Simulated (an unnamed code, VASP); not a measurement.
# CrSBr: VASP beside the unnamed code, part 2 of 2

One calculation is typed for both programs; each brings its own data sets and cutoff. How far apart do they land?  Other levels of theory on this material are compared in a session of their own.

VASP 6.6.1 and the unnamed code.

So far: The starting structure; VASP: single point, PBE.

## 3. The unnamed code: single point, PBE

Level of this step: the unnamed code beside VASP: Kohn-Sham DFT, plane waves, PBE (unnamed code).

The unnamed code runs on its default PAW (the set named soft_2) files.

The same cell, functional, mesh and smearing now go to the unnamed code, which takes its cutoff from its data sets.

The input, input.yaml:

```yaml
crystal:
  lattice:
    - [3.54045614, 0.0, 0.0]
    - [0.0, 4.75547185, 0.0]
    - [0.0, 0.0, 20.6079277397]
  atoms:
    - { symbol: Br, position: [0.5, 0.5, 0.636062388] }
    - { symbol: Br, position: [0.0, 0.0, 0.363937612] }
    - { symbol: Cr, position: [0.0, 0.5, 0.549390363], spin: 3.0 }
    - { symbol: Cr, position: [0.5, 0.0, 0.450609637], spin: 3.0 }
    - { symbol: S, position: [0.0, 0.0, 0.52871555] }
    - { symbol: S, position: [0.5, 0.5, 0.47128445] }
hamiltonian:
  xc: pbe
  pseudopotentials: { kind: paw }
magnetization:
  spin_polarized: true
kpoints:
  mp_grid: { grid: [7, 6, 1] }
scf:
  occupations: { method: gaussian, width: 0.05 }
  n_extra_bands: 10
efield:
  axis: 3
  dipole_correction: true
  ramp_width: 0.04
output:
  forces: true
  eigenvalues: true
```

Command:

```sh
dft run input.yaml --threads 4 --pin off --max-ram 9216MiB --backend cpu --events-out ev --progress --plain --runs-dir out
```

Numbers of over 12 decimals in the logs are rounded to 6 here.

Output:

```text
scf.n_extra_bands = 10 over 27 filled bands (N_el = 54.0): the run solves 37 bands
Engine: dft, aarch64-unknown-linux-gnu
Pseudopotentials: kind: paw
Pseudopotential: Br, paw, valence charge 7, recommended cutoff 420 eV (normal), Br.paw
Pseudopotential: Cr, paw, valence charge 14, recommended cutoff 420 eV (normal), Cr.paw
Pseudopotential: S, paw, valence charge 6, recommended cutoff 420 eV (normal), S.paw
Functional definition: PBE
  parameter kappa = 0.804
  parameter beta = 0.066725
  exchange = pbe_x(kappa = kappa, mu = beta*pi^2/3)
  correlation = pbe_c(beta = beta)
Crystal: 6 atoms, lattice volume = 346.966 Å³
Basis set: ecut = 420 eV, 6737 PW (Γ), exchange–correlation on 48×64×288 points (8 copies of the dense FFT grid, shifted against one another)
Bands: 37, of which v1, the nominal top of the filled ones, is band 27 counted from 1 (26 counted from 0)
Symmetry: 4 space group operations
k-points: 16 of 42
Non-local potential: Br, projectors of the file, l = 0: 2, l = 1: 2, l = 2: 2
Non-local potential: Cr, projectors of the file, l = 0: 3, l = 1: 2, l = 2: 3, l = 3: 1
Non-local potential: S, projectors of the file, l = 0: 2, l = 1: 2, l = 2: 2
PAW form: soft (Blöchl's): semilocal exchange-correlation on the pseudo side does not see the compensation charge
PAW one-centre angular grid: Br, 110 points (default); XC on 64 Gauss nodes
PAW one-centre angular grid: Cr, 590 points (default); XC on 64 Gauss nodes
PAW one-centre angular grid: S, 110 points (default); XC on 64 Gauss nodes
Initial density: superposition of atomic densities (neutral atoms: chi_scale 0, normalization atom)
Starting moments: Σ|m| = 6 μB on 2 of 6 sites
Initial wavefunctions: pseudopotential atomic-orbital guess
Functional: x = pbe(κ = 0.804, μ = 0.219515), c = pbe(β = 0.066725)
SCF iter   1: F=—  HF=-14132.501009 eV  |F-HF|=—  |Δ(HF+E_count)|=         —  Δρ=3.15e-2 (↑3.15e-2 ↓3.00e-2)  dr2=1.43e1  dr2_m=2.61e-1  M=6.000 μB ∫|m|=6.219 μB  β_m=1.00  ethr=3.10e-3  p=-0.000 e·Å  D=-3.48e-14 V/Å  ΔV_dip=0.00 eV  dr2_dipole=3.65e-9  V_vac-E_F(+/−)=5.49/5.49 eV  ⟨swp⟩=11.6  Hψ=6762  notcnv=0
Mixer restart at iter 1: flushing history
efield: sawtooth ramp at fractional position 0.9800 (placed from the atoms, in the widest stretch of the axis that holds none; the zero of the levels goes with the place), width 0.0400; the density the first Hamiltonian is built on has a dipole p = -0.000 e·Å; the dipole correction subtracts the counter field D = -3.48e-14 V/Å, which shifts the + side's vacuum level by +0.00 eV against the − side's; the planar-averaged density in the ramp window peaks in size at 3.7e-6 e/Å³
preconditioner: auto → Resta (q_TF=auto, 2.001 Å⁻¹)  ε∞=2.9  [insulator: Δε(μ)=0.276 eV  Ē_g=8.920 eV  σ=0.050 eV  W_gap=1.00  n_scr=44 (ndim 8)  ℏωp=12.3 eV  f_vac=0.597  D(μ)=0.00/eV (n_scr^D=0)  ε∞_Penn≈2.9  vacuum switching on, ρ_ref=5.8e-3 e/Å³]
spin=Collinear: Resta preconditioning applied to the charge; magnetization (m = ρ↑ − ρ↓) channel mixes plain (no charge-response kernel on spin).
SCF iter   2: F=—  HF=-14130.956048 eV  |F-HF|=—  |Δ(HF+E_count)|=    1.54e0  Δρ=1.37e-2 (↑1.04e-2 ↓1.37e-2)  dr2=8.72e-1  dr2_m=2.57e-1  M=6.000 μB ∫|m|=6.530 μB  β_m=1.00  ethr=3.10e-3  p=0.000 e·Å  D=3.95e-6 V/Å  ΔV_dip=-0.00 eV  dr2_dipole=7.02e-11  V_vac-E_F(+/−)=6.06/6.06 eV  ⟨swp⟩=3.2  Hψ=2892  notcnv=0  defer=90  κ⁻¹=1.0e0(r=1)
density mixer auto → broyden: gapped, with many states about μ (density of states about μ 0.39 of a free-electron gas's, 44 screened modes)
SCF iter   3: F=—  HF=-14130.700413 eV  |F-HF|=—  |Δ(HF+E_count)|=   2.56e-1  Δρ=5.29e-3 (↑5.29e-3 ↓5.28e-3)  dr2=1.96e-1  dr2_m=1.74e-3  M=6.000 μB ∫|m|=6.634 μB  β_m=1.00  ethr=1.61e-3  p=0.000 e·Å  D=3.42e-6 V/Å  ΔV_dip=-0.00 eV  dr2_dipole=1.39e-9  V_vac-E_F(+/−)=5.94/5.94 eV  ⟨swp⟩=2.2  Hψ=1824  notcnv=0  defer=91  κ⁻¹=3.5e-2(r=2)
SCF iter   4: F=—  HF=-14130.597359 eV  |F-HF|=—  |Δ(HF+E_count)|=         —  Δρ=3.21e-3 (↑3.10e-3 ↓3.21e-3)  dr2=6.87e-2  dr2_m=1.63e-4  M=6.000 μB ∫|m|=6.678 μB  β_m=1.00  ethr=3.62e-4  p=-0.000 e·Å  D=-1.52e-6 V/Å  ΔV_dip=0.00 eV  dr2_dipole=5.44e-10  V_vac-E_F(+/−)=5.75/5.75 eV  ⟨swp⟩=2.8  Hψ=2025  notcnv=0  defer=94  κ⁻¹=3.5e-2(r=2)
SCF iter   5: F=—  HF=-14130.592752 eV  |F-HF|=—  |Δ(HF+E_count)|=   4.61e-3  Δρ=2.06e-3 (↑2.06e-3 ↓2.04e-3)  dr2=3.04e-2  dr2_m=1.83e-4  M=6.000 μB ∫|m|=6.670 μB  β_m=1.00  ethr=1.27e-4  p=0.000 e·Å  D=9.84e-7 V/Å  ΔV_dip=-0.00 eV  dr2_dipole=4.15e-11  V_vac-E_F(+/−)=5.72/5.72 eV  ⟨swp⟩=2.0  Hψ=1430  notcnv=0  defer=94  κ⁻¹=9.7e-4(r=3)
SCF iter   6: F=—  HF=-14130.602565 eV  |F-HF|=—  |Δ(HF+E_count)|=   9.81e-3  Δρ=6.19e-4 (↑6.19e-4 ↓5.01e-4)  dr2=4.13e-3  dr2_m=1.01e-4  M=6.000 μB ∫|m|=6.650 μB  β_m=1.00  ethr=5.62e-5  p=-0.000 e·Å  D=-8.30e-7 V/Å  ΔV_dip=0.00 eV  dr2_dipole=5.26e-11  V_vac-E_F(+/−)=5.68/5.68 eV  ⟨swp⟩=2.1  Hψ=2079  notcnv=0  defer=94  κ⁻¹=2.7e-5(r=4)
SCF iter   7: F=—  HF=-14130.603279 eV  |F-HF|=—  |Δ(HF+E_count)|=   7.15e-4  Δρ=4.77e-4 (↑4.77e-4 ↓2.06e-4)  dr2=1.41e-3  dr2_m=1.08e-4  M=6.000 μB ∫|m|=6.638 μB  β_m=1.00  ethr=7.64e-6  p=-0.000 e·Å  D=-2.40e-6 V/Å  ΔV_dip=0.00 eV  dr2_dipole=2.09e-10  V_vac-E_F(+/−)=5.65/5.65 eV  ⟨swp⟩=2.8  Hψ=2448  notcnv=0  defer=94  κ⁻¹=5.6e-6(r=5)
SCF iter   8: F=—  HF=-14130.603455 eV  |F-HF|=—  |Δ(HF+E_count)|=   1.75e-4  Δρ=1.08e-4 (↑1.06e-4 ↓1.08e-4)  dr2=1.36e-4  dr2_m=5.23e-7  M=6.000 μB ∫|m|=6.642 μB  β_m=1.00  ethr=2.62e-6  p=-0.000 e·Å  D=-5.73e-7 V/Å  ΔV_dip=0.00 eV  dr2_dipole=1.20e-12  V_vac-E_F(+/−)=5.64/5.64 eV  ⟨swp⟩=2.2  Hψ=2190  notcnv=0  defer=94  κ⁻¹=2.2e-6(r=6)
SCF iter   9: F=—  HF=-14130.603508 eV  |F-HF|=—  |Δ(HF+E_count)|=   5.27e-5  Δρ=4.85e-5 (↑4.85e-5 ↓3.36e-5)  dr2=2.67e-5  dr2_m=9.52e-7  M=6.000 μB ∫|m|=6.647 μB  β_m=1.00  ethr=2.52e-7  p=-0.000 e·Å  D=-3.20e-7 V/Å  ΔV_dip=0.00 eV  dr2_dipole=2.93e-12  V_vac-E_F(+/−)=5.64/5.64 eV  ⟨swp⟩=2.5  Hψ=2050  notcnv=0  defer=94  κ⁻¹=4.6e-7(r=7)
[...]
SCF iter  13: F=—  HF=-14130.496461 eV  |F-HF|=—  |Δ(HF+E_count)|=   2.28e-1  Δρ=5.68e-3 (↑4.28e-3 ↓5.68e-3)  dr2=2.73e-2  dr2_m=7.50e-2  M=0.000 μB ∫|m|=6.366 μB  β_m=0.30  ethr=9.26e-5  p=0.010 e·Å  D=5.31e-3 V/Å  ΔV_dip=-0.11 eV  dr2_dipole=1.52e-3  V_vac-E_F(+/−)=5.61/5.71 eV  ⟨swp⟩=3.3  Hψ=2779  notcnv=0  defer=96  κ⁻¹=1.0e0(r=1)
SCF iter  14: F=—  HF=-14130.491218 eV  |F-HF|=—  |Δ(HF+E_count)|=   5.24e-3  Δρ=3.54e-3 (↑3.14e-3 ↓3.54e-3)  dr2=5.76e-3  dr2_m=3.39e-2  M=0.000 μB ∫|m|=6.372 μB  β_m=0.30  ethr=5.06e-5  p=0.001 e·Å  D=6.63e-4 V/Å  ΔV_dip=-0.01 eV  dr2_dipole=5.91e-6  V_vac-E_F(+/−)=5.67/5.68 eV  ⟨swp⟩=2.5  Hψ=2000  notcnv=0  defer=96  κ⁻¹=2.1e-2(r=2)
SCF iter  15: F=—  HF=-14130.494141 eV  |F-HF|=—  |Δ(HF+E_count)|=   2.92e-3  Δρ=1.49e-3 (↑1.49e-3 ↓1.24e-3)  dr2=1.43e-3  dr2_m=5.60e-3  M=0.000 μB ∫|m|=6.388 μB  β_m=0.30  ethr=1.07e-5  p=-0.000 e·Å  D=-8.47e-5 V/Å  ΔV_dip=0.00 eV  dr2_dipole=6.07e-8  V_vac-E_F(+/−)=5.70/5.69 eV  ⟨swp⟩=2.0  Hψ=2022  notcnv=0  defer=96  κ⁻¹=3.7e-3(r=3)
SCF iter  16: F=—  HF=-14130.496112 eV  |F-HF|=—  |Δ(HF+E_count)|=         —  Δρ=3.33e-4 (↑3.33e-4 ↓2.87e-4)  dr2=3.42e-4  dr2_m=2.65e-4  M=0.000 μB ∫|m|=6.403 μB  ethr=2.64e-6  p=-0.000 e·Å  D=-1.70e-4 V/Å  ΔV_dip=0.00 eV  dr2_dipole=3.95e-7  V_vac-E_F(+/−)=5.70/5.70 eV  ⟨swp⟩=2.1  Hψ=1867  notcnv=0  defer=96
Mixer restart at iter 16: flushing history
SCF iter  17: F=—  HF=-14130.603521 eV  |F-HF|=—  |Δ(HF+E_count)|=         —  Δρ=9.60e-6 (↑9.60e-6 ↓6.71e-6)  dr2=6.35e-7  dr2_m=4.32e-8  M=6.000 μB ∫|m|=6.646 μB  β_m=1.00  ethr=1.64e-8  p=0.000 e·Å  D=8.03e-8 V/Å  ΔV_dip=-0.00 eV  dr2_dipole=8.63e-11  V_vac-E_F(+/−)=5.63/5.63 eV  ⟨swp⟩=4.4  Hψ=2551  notcnv=0  defer=92
SCF iter  18: F=—  HF=-14130.603522 eV  |F-HF|=—  |Δ(HF+E_count)|=   3.17e-7  Δρ=6.19e-6 (↑6.19e-6 ↓5.11e-6)  dr2=3.81e-7  dr2_m=3.56e-9  M=6.000 μB ∫|m|=6.646 μB  β_m=1.00  ethr=1.18e-9  p=-0.000 e·Å  D=-8.68e-7 V/Å  ΔV_dip=0.00 eV  dr2_dipole=1.03e-10  V_vac-E_F(+/−)=5.63/5.63 eV  ⟨swp⟩=1.3  Hψ=1487  notcnv=0  defer=92  κ⁻¹=1.0e0(r=1)
SCF iter  19: F=—  HF=-14130.603522 eV  |F-HF|=—  |Δ(HF+E_count)|=   3.97e-7  Δρ=3.16e-6 (↑2.59e-6 ↓3.16e-6)  dr2=1.16e-7  dr2_m=2.15e-9  M=6.000 μB ∫|m|=6.646 μB  β_m=1.00  ethr=7.05e-10  p=0.000 e·Å  D=1.50e-6 V/Å  ΔV_dip=-0.00 eV  dr2_dipole=2.33e-10  V_vac-E_F(+/−)=5.63/5.63 eV  ⟨swp⟩=2.0  Hψ=1682  notcnv=0  defer=92  κ⁻¹=2.1e-1(r=2)
SCF iter  20: F=—  HF=-14130.603522 eV  |F-HF|=—  |Δ(HF+E_count)|=   1.01e-7  Δρ=1.11e-6 (↑1.11e-6 ↓1.00e-6)  dr2=5.76e-9  dr2_m=2.04e-9  M=6.000 μB ∫|m|=6.646 μB  β_m=1.00  ethr=2.14e-10  p=-0.000 e·Å  D=-3.75e-7 V/Å  ΔV_dip=0.00 eV  dr2_dipole=8.44e-12  V_vac-E_F(+/−)=5.63/5.63 eV  ⟨swp⟩=2.0  Hψ=1718  notcnv=0  defer=92  κ⁻¹=1.5e-1(r=3)
SCF iter  21: F=-14130.603522 eV  HF=-14130.603522 eV  |F-HF|=4.45e-9  |Δ(HF+E_count)|=   2.04e-9  Δρ=6.44e-7 (↑6.44e-7 ↓5.13e-7)  dr2=4.13e-9  dr2_m=1.23e-10  M=6.000 μB ∫|m|=6.646 μB  ethr=1.07e-11  p=-0.000 e·Å  D=-1.78e-7 V/Å  ΔV_dip=0.00 eV  dr2_dipole=5.61e-12  V_vac-E_F(+/−)=5.63/5.63 eV  ⟨swp⟩=11.9  Hψ=5369  notcnv=0
SCF 1 converged in 21 iterations: F = -14130.603522 eV  dr2 = 4.13e-9
  greatest PAW one-centre occupation: 1.000 electrons in one spin orbital (limit 2), on the Cr atom at site 2 (counted from 0), in its partial waves of l = 0
this state was not tested for a lower state beside it, because the mixer in use, unlike msr1, does not test its closes by its own steps (another_mixer; see scf.mixing.algorithm and scf.lower_state_search)
SCF converged after 21 iterations
Magnetization: 6.0000 μB (30.0000 up, 24.0000 down)
Absolute magnetization: 6.6428 μB (∫|ρ↑−ρ↓|, with the PAW one-centre terms)
Spin contamination: 0.1173 ħ² per cell (⟨S²⟩ above its minimum at these occupations)
Per-site moments (μB) at R_I (Å): [(0.010319, 1.037335), (0.010320, 1.037335), (2.708194, 0.986946), (2.708195, 0.986946), (-0.097098, 0.986946), (-0.097098, 0.986946)]
Free energy (F): -14130.603522 eV
Harris-Foulkes:  -14130.603522 eV  (|F-HF|=4.45e-9)
Internal energy: -14130.603522 eV  (E = F + TS)
E sigma→0 (E₀):  -14130.603522 eV
Fermi energy:    -0.987114 eV
Dipole field:    D = 0.000002 V/Å  (p = 0.000004 e·Å, saw-weighted, corrected)
Work function:   Φ+ = 5.6324 eV   Φ− = 5.6324 eV
Levels:          The Fermi level and band energies are counted from a zero that moves with the ramp; work functions are not
--- Per-component energies (eV) ---
  E_band       = -1052.011846
  E_kinetic    = 1161.601187
  E_local      = -32518.914141  (includes V_loc(G=0)·N_el)
  E_nonlocal   = 360.765332
  E_hartree    = 15597.494838
  E_xc         = -999.437147
  E_vxc        = -734.038606  (∫ρ·V_xc dr)
  E_paw        = -8088.110894  (= ΣΔE_a)
  E_vpaw       = -516.410783  (= ΣTr[D̂ρ^β])
  E_aug_tail   = 0.000752  (compensation charges beyond the density's cutoff)
  E_efield     = 0.000000  (sawtooth field / dipole correction)
  E_vefield    = 0.000000  (∫n·V_field dr)
  E_ewald      = 10355.996551
  E_smearing   = -0.000000  (= −TS)
  E_closure    = -0.000000  (closes the sum)
  Σ components = -14130.603522   (vs F -14130.603522, Δ=0.00e0)
--- Forces (eV/Å), atoms counted from 1 ---
  atom   1  Br     0.00000000     0.00000000     0.08269091
  atom   2  Br     0.00000000     0.00000000    -0.08269114
  atom   3  Cr     0.00000000     0.00000000    -0.05926195
  atom   4  Cr     0.00000000     0.00000000     0.05926355
  atom   5  S      0.00000000     0.00000000    -0.14488589
  atom   6  S      0.00000000     0.00000000     0.14488325
  max |Σ_I F_I| component: 1.27e-6 eV/Å
--- Band table (eV; the first three rows and the last of 32) ---
  k-point 0 ↑: bands = [... 23 lower, -2.5068, -2.3229, -2.2790, -2.2083, -1.9288, -1.5288, -1.2389, -0.7237, ... 6 higher]
  k-point 1 ↑: bands = [... 23 lower, -2.9019, -2.4143, -2.1745, -2.0478, -1.8522, -1.8079, -1.6167, -0.2353, ... 6 higher]
  k-point 2 ↑: bands = [... 23 lower, -2.8720, -2.4275, -2.0645, -1.9457, -1.8200, -1.7533, -1.6887, 0.4864, ... 6 higher]
  k-point 15 ↓: bands = [... 23 lower, -3.0061, 0.5375, 0.5375, 1.0411, 1.0411, 1.1477, 1.1477, 2.1475, ... 6 higher]
```

Wall time 20 s (4 threads of Arm Neoverse V2, shared host); peak memory 0.9 GiB; 78 s of CPU time.

## 4. Differences

Known differences besides the potentials themselves: the data sets hold 54 valence electrons in the unnamed code (default PAW (the set named soft_2) files) and 38 in VASP; the cutoff is 420 eV in the unnamed code and 350 eV in VASP (PREC = Normal); site moments are counted in spheres of each program's own size. Total energies have different zeros and are not compared.

Both answers:

```
              quantity  unnamed  VASP  difference
gap on the k mesh (eV)   0.508  0.475      +0.033
     total moment (μB)    6.00   6.00        0.00
    moment on Cr3 (μB)    2.71   2.98       -0.27
    moment on Cr4 (μB)    2.71   2.98       -0.27
     moment on S5 (μB)   -0.10  -0.12       +0.03
     moment on S6 (μB)   -0.10  -0.12       +0.03
```

Forces (eV/Å; atoms numbered as in POSCAR):

```
atom       unnamed x, y, z          VASP x, y, z
 Br1   0.000, 0.000, 0.083   0.000, 0.000, 0.072
 Br2  0.000, 0.000, -0.083  0.000, 0.000, -0.072
 Cr3  0.000, 0.000, -0.059  0.000, 0.000, -0.052
 Cr4   0.000, 0.000, 0.059   0.000, 0.000, 0.052
  S5  0.000, 0.000, -0.145  0.000, 0.000, -0.148
  S6   0.000, 0.000, 0.145   0.000, 0.000, 0.148
```

The forces differ by 4.5 meV/Å r.m.s., which is 7.8 % of the r.m.s. force of 0.06 eV/Å (both taken over all components). A gap on the mesh is an upper bound, since the band edges may lie between its points.

## 5. Summary of results

- r.m.s. force difference (single point, PBE): 4.5 meV/Å

In words: The r.m.s. force difference is 4.5 meV/Å (single point, PBE), within the 12 meV/Å picked in this series as the mark of a large difference. 6 further runs of this series are not shown here. How closely two codes agree says nothing of how well the functional describes the real material.

[Lines on the potential files, build, host, timing and source positions are cut from VASP's logs without a mark.]

[Logs are printed without paths, hosts, clocks, repeated set-up lines and the standing remarks that a program may print on its own settings, such as how far it seeks lower states.]

[Hosts, paths, dates, database ids (printed as entryN), source tags and the programs' standing remarks are cut or masked in the printed files.]
